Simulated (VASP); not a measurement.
# NiPS (P1) in VASP: single point with PBE

Aim: the single point of NiPS with PBE.

Everything below comes from runs of VASP 6.6.1. Logs are shortened: lines on timing, memory, paths and dates and some standing lists are left out, and cuts for length are marked.

## 1. The cell of the first run

The typed cell holds 12 atoms: a = 5.539 Å, b = 5.539 Å, c = 5.539 Å, α = 90.00°, β = 90.00°, γ = 90.00°.

## 2. Single point, PBE, collinear spin, ferromagnetic start (atoms moved at random, drawn with an rms of 0.05 Å)

The input, INCAR:

```
SYSTEM = NiPS
  PREC = Accurate
  ENCUT = 520
  EDIFF = 1E-7
  ISMEAR = -1
  SIGMA = 0.05
  LREAL = .FALSE.
  LASPH = .TRUE.
  NELM = 100
  ALGO = Normal
  ISIF = 2
  LWAVE = .FALSE.
  LCHARG = .FALSE.
  ISPIN = 2
  MAGMOM = 1 1 1 1 0 0 0 0 0 0 0 0
  LORBIT = 11
  LMAXMIX = 4
  GGA = PE
  NBANDS = 58
```

The input, KPOINTS:

```
Automatic mesh
0
G
  5 5 5
  0 0 0
```

The input, POSCAR:

```
NiPS
1.0
    5.5386000000      0.0000000000      0.0000000000
    0.0000000000      5.5386000000      0.0000000000
    0.0000000000      0.0000000000      5.5386000000
Ni S P
4 4 4
Direct
   -0.0099660000      0.5012820000      0.5027350000
    0.5033910000      0.5071710000     -0.0014940000
    0.5020310000     -0.0055780000      0.5050080000
    0.0085710000      0.0015700000      0.0017530000
    0.6057620000      0.8911780000      0.1133260000
    0.8812720000      0.1032950000      0.6156130000
    0.1152380000      0.6078090000      0.8840050000
    0.3880570000      0.3800770000      0.3832360000
    0.3871520000      0.1135620000      0.8813870000
    0.1161110000      0.8778740000      0.3940010000
    0.8871470000      0.3861510000      0.1116920000
    0.6037750000      0.6092620000      0.6043810000
```

Potentials or basis: VASP PAW PBE potentials, release 64 (Ni, S, P).

On the command line:

```sh
$ cat potpaw_PBE.64/Ni/POTCAR potpaw_PBE.64/S/POTCAR potpaw_PBE.64/P/POTCAR > POTCAR
$ mpirun -np 1 vasp_std > vasp.out
```

OUTCAR:

```text
SYSTEM = NiPS
   PREC = Accurate
   ENCUT = 520
   EDIFF = 1E-7
   ISMEAR = -1
   LREAL = .FALSE.
   LASPH = .TRUE.
   NELM = 100
   ISIF = 2
   ISPIN = 2
   LORBIT = 11
   GGA = PE

 ion  position               nearest neighbor table
   1  0.990  0.501  0.503-  10 2.28  12 2.29   7 2.30  11 2.33   6 2.37   8 2.40
   2  0.503  0.507  0.999-   5 2.29   7 2.31  11 2.32  12 2.32   8 2.33   9 2.36
   3  0.502  0.994  0.505-   6 2.27  12 2.27   9 2.28   5 2.32  10 2.32   8 2.33
   4  0.009  0.002  0.002-   9 2.29  11 2.32   6 2.32   7 2.35  10 2.35   5 2.39
   5  0.606  0.891  0.113-   9 2.15   2 2.29   3 2.32   4 2.39
   6  0.881  0.103  0.616-  10 2.18   3 2.27   4 2.32   1 2.37
   7  0.115  0.608  0.884-  11 2.17   1 2.30   2 2.31   4 2.35
   8  0.388  0.380  0.383-  12 2.13   3 2.33   2 2.33   1 2.40
   9  0.387  0.114  0.881-   5 2.15   3 2.28   4 2.29   2 2.36
  10  0.116  0.878  0.394-   6 2.18   1 2.28   3 2.32   4 2.35
  11  0.887  0.386  0.112-   7 2.17   2 2.32   4 2.32   1 2.33
  12  0.604  0.609  0.604-   8 2.13   3 2.27   1 2.29   2 2.32

  LATTYP: Found a simple cubic cell.
 ALAT       =     5.5386000000

  Lattice vectors:

 A1 = (   5.5386000000,   0.0000000000,   0.0000000000)
 A2 = (   0.0000000000,   5.5386000000,   0.0000000000)
 A3 = (   0.0000000000,   0.0000000000,   5.5386000000)

Analysis of symmetry for initial positions (statically):
=====================================================================
 Subroutine PRICEL returns:
 Original cell was already a primitive cell.

 Routine SETGRP: Setting up the symmetry group for a
 simple cubic supercell.

 Subroutine GETGRP returns: Found  1 space group operations
 (whereof  1 operations were pure point group operations)
 out of a pool of 48 trial point group operations.

The static configuration has the point symmetry C_1 .

Analysis of symmetry for dynamics (positions and initial velocities):
=====================================================================
 Subroutine PRICEL returns:
 Original cell was already a primitive cell.

 Routine SETGRP: Setting up the symmetry group for a
 simple cubic supercell.

 Subroutine GETGRP returns: Found  1 space group operations
 (whereof  1 operations were pure point group operations)
 out of a pool of 48 trial point group operations.

The dynamic configuration has the point symmetry C_1 .

Analysis of structural, dynamic, and magnetic symmetry:
=====================================================================
 Subroutine PRICEL returns:
[... 192 lines left out ...]
      2      -5.7151      1.00000
      3      -5.6558      1.00000
      4      -5.5909      1.00000
      5      -2.0247      1.00000
      6      -1.9594      1.00000
[... 1357 lines left out ...]
     53      13.9964      0.00000
     54      14.1827      0.00000

 [... further k-points ...]

 spin component 2

 k-point     1 :       0.0000    0.0000    0.0000
  band No.  band energies     occupation
      1      -7.5366      1.00000
      2      -5.7151      1.00000
      3      -5.6558      1.00000
      4      -5.5909      1.00000
      5      -2.0247      1.00000
      6      -1.9594      1.00000
[... 1357 lines left out ...]
     53      13.9964      0.00000
     54      14.1827      0.00000

 [... further k-points ...]

 [bands above 54 left out]

------------------------ aborting loop because EDIFF is reached ----------------------------------------

  FORCE on cell =-STRESS in cart. coord.  units (eV):
  Direction    XX          YY          ZZ          XY          YZ          ZX
  --------------------------------------------------------------------------------------
  -------------------------------------------------------------------------------------
  Total        0.9839018      0.8673335      0.7839748      0.1379636      0.0452865      0.3099159
  in kB        9.2781699      8.1789336      7.3928632      1.3009933      0.4270505      2.9224997
  external PRESSURE =       8.2833222 kB  Pullay stress =       0.0000000 kB

 VOLUME and BASIS-vectors are now :
 -----------------------------------------------------------------------------
  energy-cutoff  :      520.00
  volume of cell :      169.90
      direct lattice vectors                 reciprocal lattice vectors
     5.538600000  0.000000000  0.000000000     0.180551042  0.000000000  0.000000000
     0.000000000  5.538600000  0.000000000     0.000000000  0.180551042  0.000000000
     0.000000000  0.000000000  5.538600000     0.000000000  0.000000000  0.180551042

 POSITION                                       TOTAL-FORCE (eV/Angst)
 -----------------------------------------------------------------------------------
      5.48340      2.77640      2.78445         0.109429     -0.173965     -0.395730
      2.78808      2.80902      5.53033         0.103477     -0.649606     -0.382613
      2.78055      5.50771      2.79704        -0.474193     -0.192285     -0.076153
      0.04747      0.00870      0.00971        -0.236440     -0.018301      0.279801
      3.35507      4.93588      0.62767         0.384901      0.000939     -0.210352
      4.88101      0.57211      3.40963         0.567179      0.153267     -0.151947
      0.63826      3.36641      4.89615        -0.288922      0.142024      0.352374
      2.14929      2.10509      2.12259        -0.267984      0.186473      0.037139
      2.14428      0.62897      4.88165        -0.054491      0.174501      0.333764
      0.64309      4.86219      2.18221        -0.289514      0.319567     -0.300855
      4.91355      2.13874      0.61862         0.040223      0.052681      0.067057
      3.34407      3.37446      3.34742         0.406335      0.004705      0.447516
 -----------------------------------------------------------------------------------
    total drift:                                0.000893      0.000510      0.000632

  FREE ENERGIE OF THE ION-ELECTRON SYSTEM (eV)
  ---------------------------------------------------
  free  energy   TOTEN  =       -64.1932736274 eV

  energy  without entropy=      -64.1345864822  energy(sigma->0) =      -64.16393005

 total charge

# of ion       s       p       d       tot
------------------------------------------
    1        0.465   0.583   8.364   9.412
    2        0.462   0.591   8.363   9.416
    3        0.478   0.628   8.379   9.485
    4        0.459   0.570   8.357   9.386
    5        1.354   2.319   0.000   3.673
    6        1.356   2.312   0.000   3.668
    7        1.355   2.315   0.000   3.670
    8        1.357   2.316   0.000   3.674
    9        1.091   1.320   0.000   2.411
   10        1.093   1.309   0.000   2.403
   11        1.092   1.313   0.000   2.404
   12        1.087   1.330   0.000   2.417
--------------------------------------------------
tot         11.650  16.906  33.463  62.018

 magnetization (x)

# of ion       s       p       d       tot
------------------------------------------
    1        0.000   0.000   0.000   0.000
    2        0.000  -0.000   0.000   0.000
    3        0.000  -0.000   0.000   0.000
    4        0.000  -0.000   0.000   0.000
    5        0.000   0.000   0.000   0.000
    6        0.000   0.000   0.000   0.000
    7        0.000   0.000   0.000   0.000
    8        0.000   0.000   0.000   0.000
    9        0.000  -0.000   0.000  -0.000
   10        0.000  -0.000   0.000  -0.000
   11        0.000  -0.000   0.000  -0.000
   12        0.000  -0.000   0.000  -0.000
--------------------------------------------------
tot          0.000   0.000   0.000   0.000
```

It took 21 min on 1 thread of Intel Xeon 6975P-C (Granite Rapids), shared host; peak memory 0.89 GiB.

Results:

* Free energy: -64.1933 eV
* Pressure: 0.8 GPa
* Largest force: 0.761 eV/Å
* Band gap on the k mesh: none (metal or under the smearing width)
* Net moment: 0.00 μB per cell
* Valence electrons inside the program's atomic spheres: Ni 9.41, 9.42, 9.48, 9.39; S 3.67; P 2.41, 2.40, 2.42

Forces on the atoms (eV/Å):
```
Ni   0.109 -0.174 -0.396
Ni   0.103 -0.650 -0.383
Ni  -0.474 -0.192 -0.076
Ni  -0.236 -0.018  0.280
S    0.385  0.001 -0.210
S    0.567  0.153 -0.152
S   -0.289  0.142  0.352
S   -0.268  0.186  0.037
P   -0.054  0.175  0.334
P   -0.290  0.320 -0.301
P    0.040  0.053  0.067
P    0.406  0.005  0.448
```

Stress tensor (GPa, compression positive):
```
0.93 0.13 0.29
0.13 0.82 0.04
0.29 0.04 0.74
```

Levels at points of the mesh, in eV from the Fermi level:
Spin up:
```
           k point  band 39  band 40  band 41  band 42  band 43  band 44  band 45  band 46
(0.00, 0.00, 0.00)    -2.16    -2.13    -0.55    -0.51    -0.50     1.32     1.63     1.73
```
Spin down:
```csv
k point,band 38,band 39,band 40,band 41,band 42,band 43,band 44,band 45,band 46,band 47
"(0.00, 0.00, 0.00)",-2.16,-2.16,-2.13,-0.55,-0.51,-0.50,1.32,1.63,1.73,1.84
```
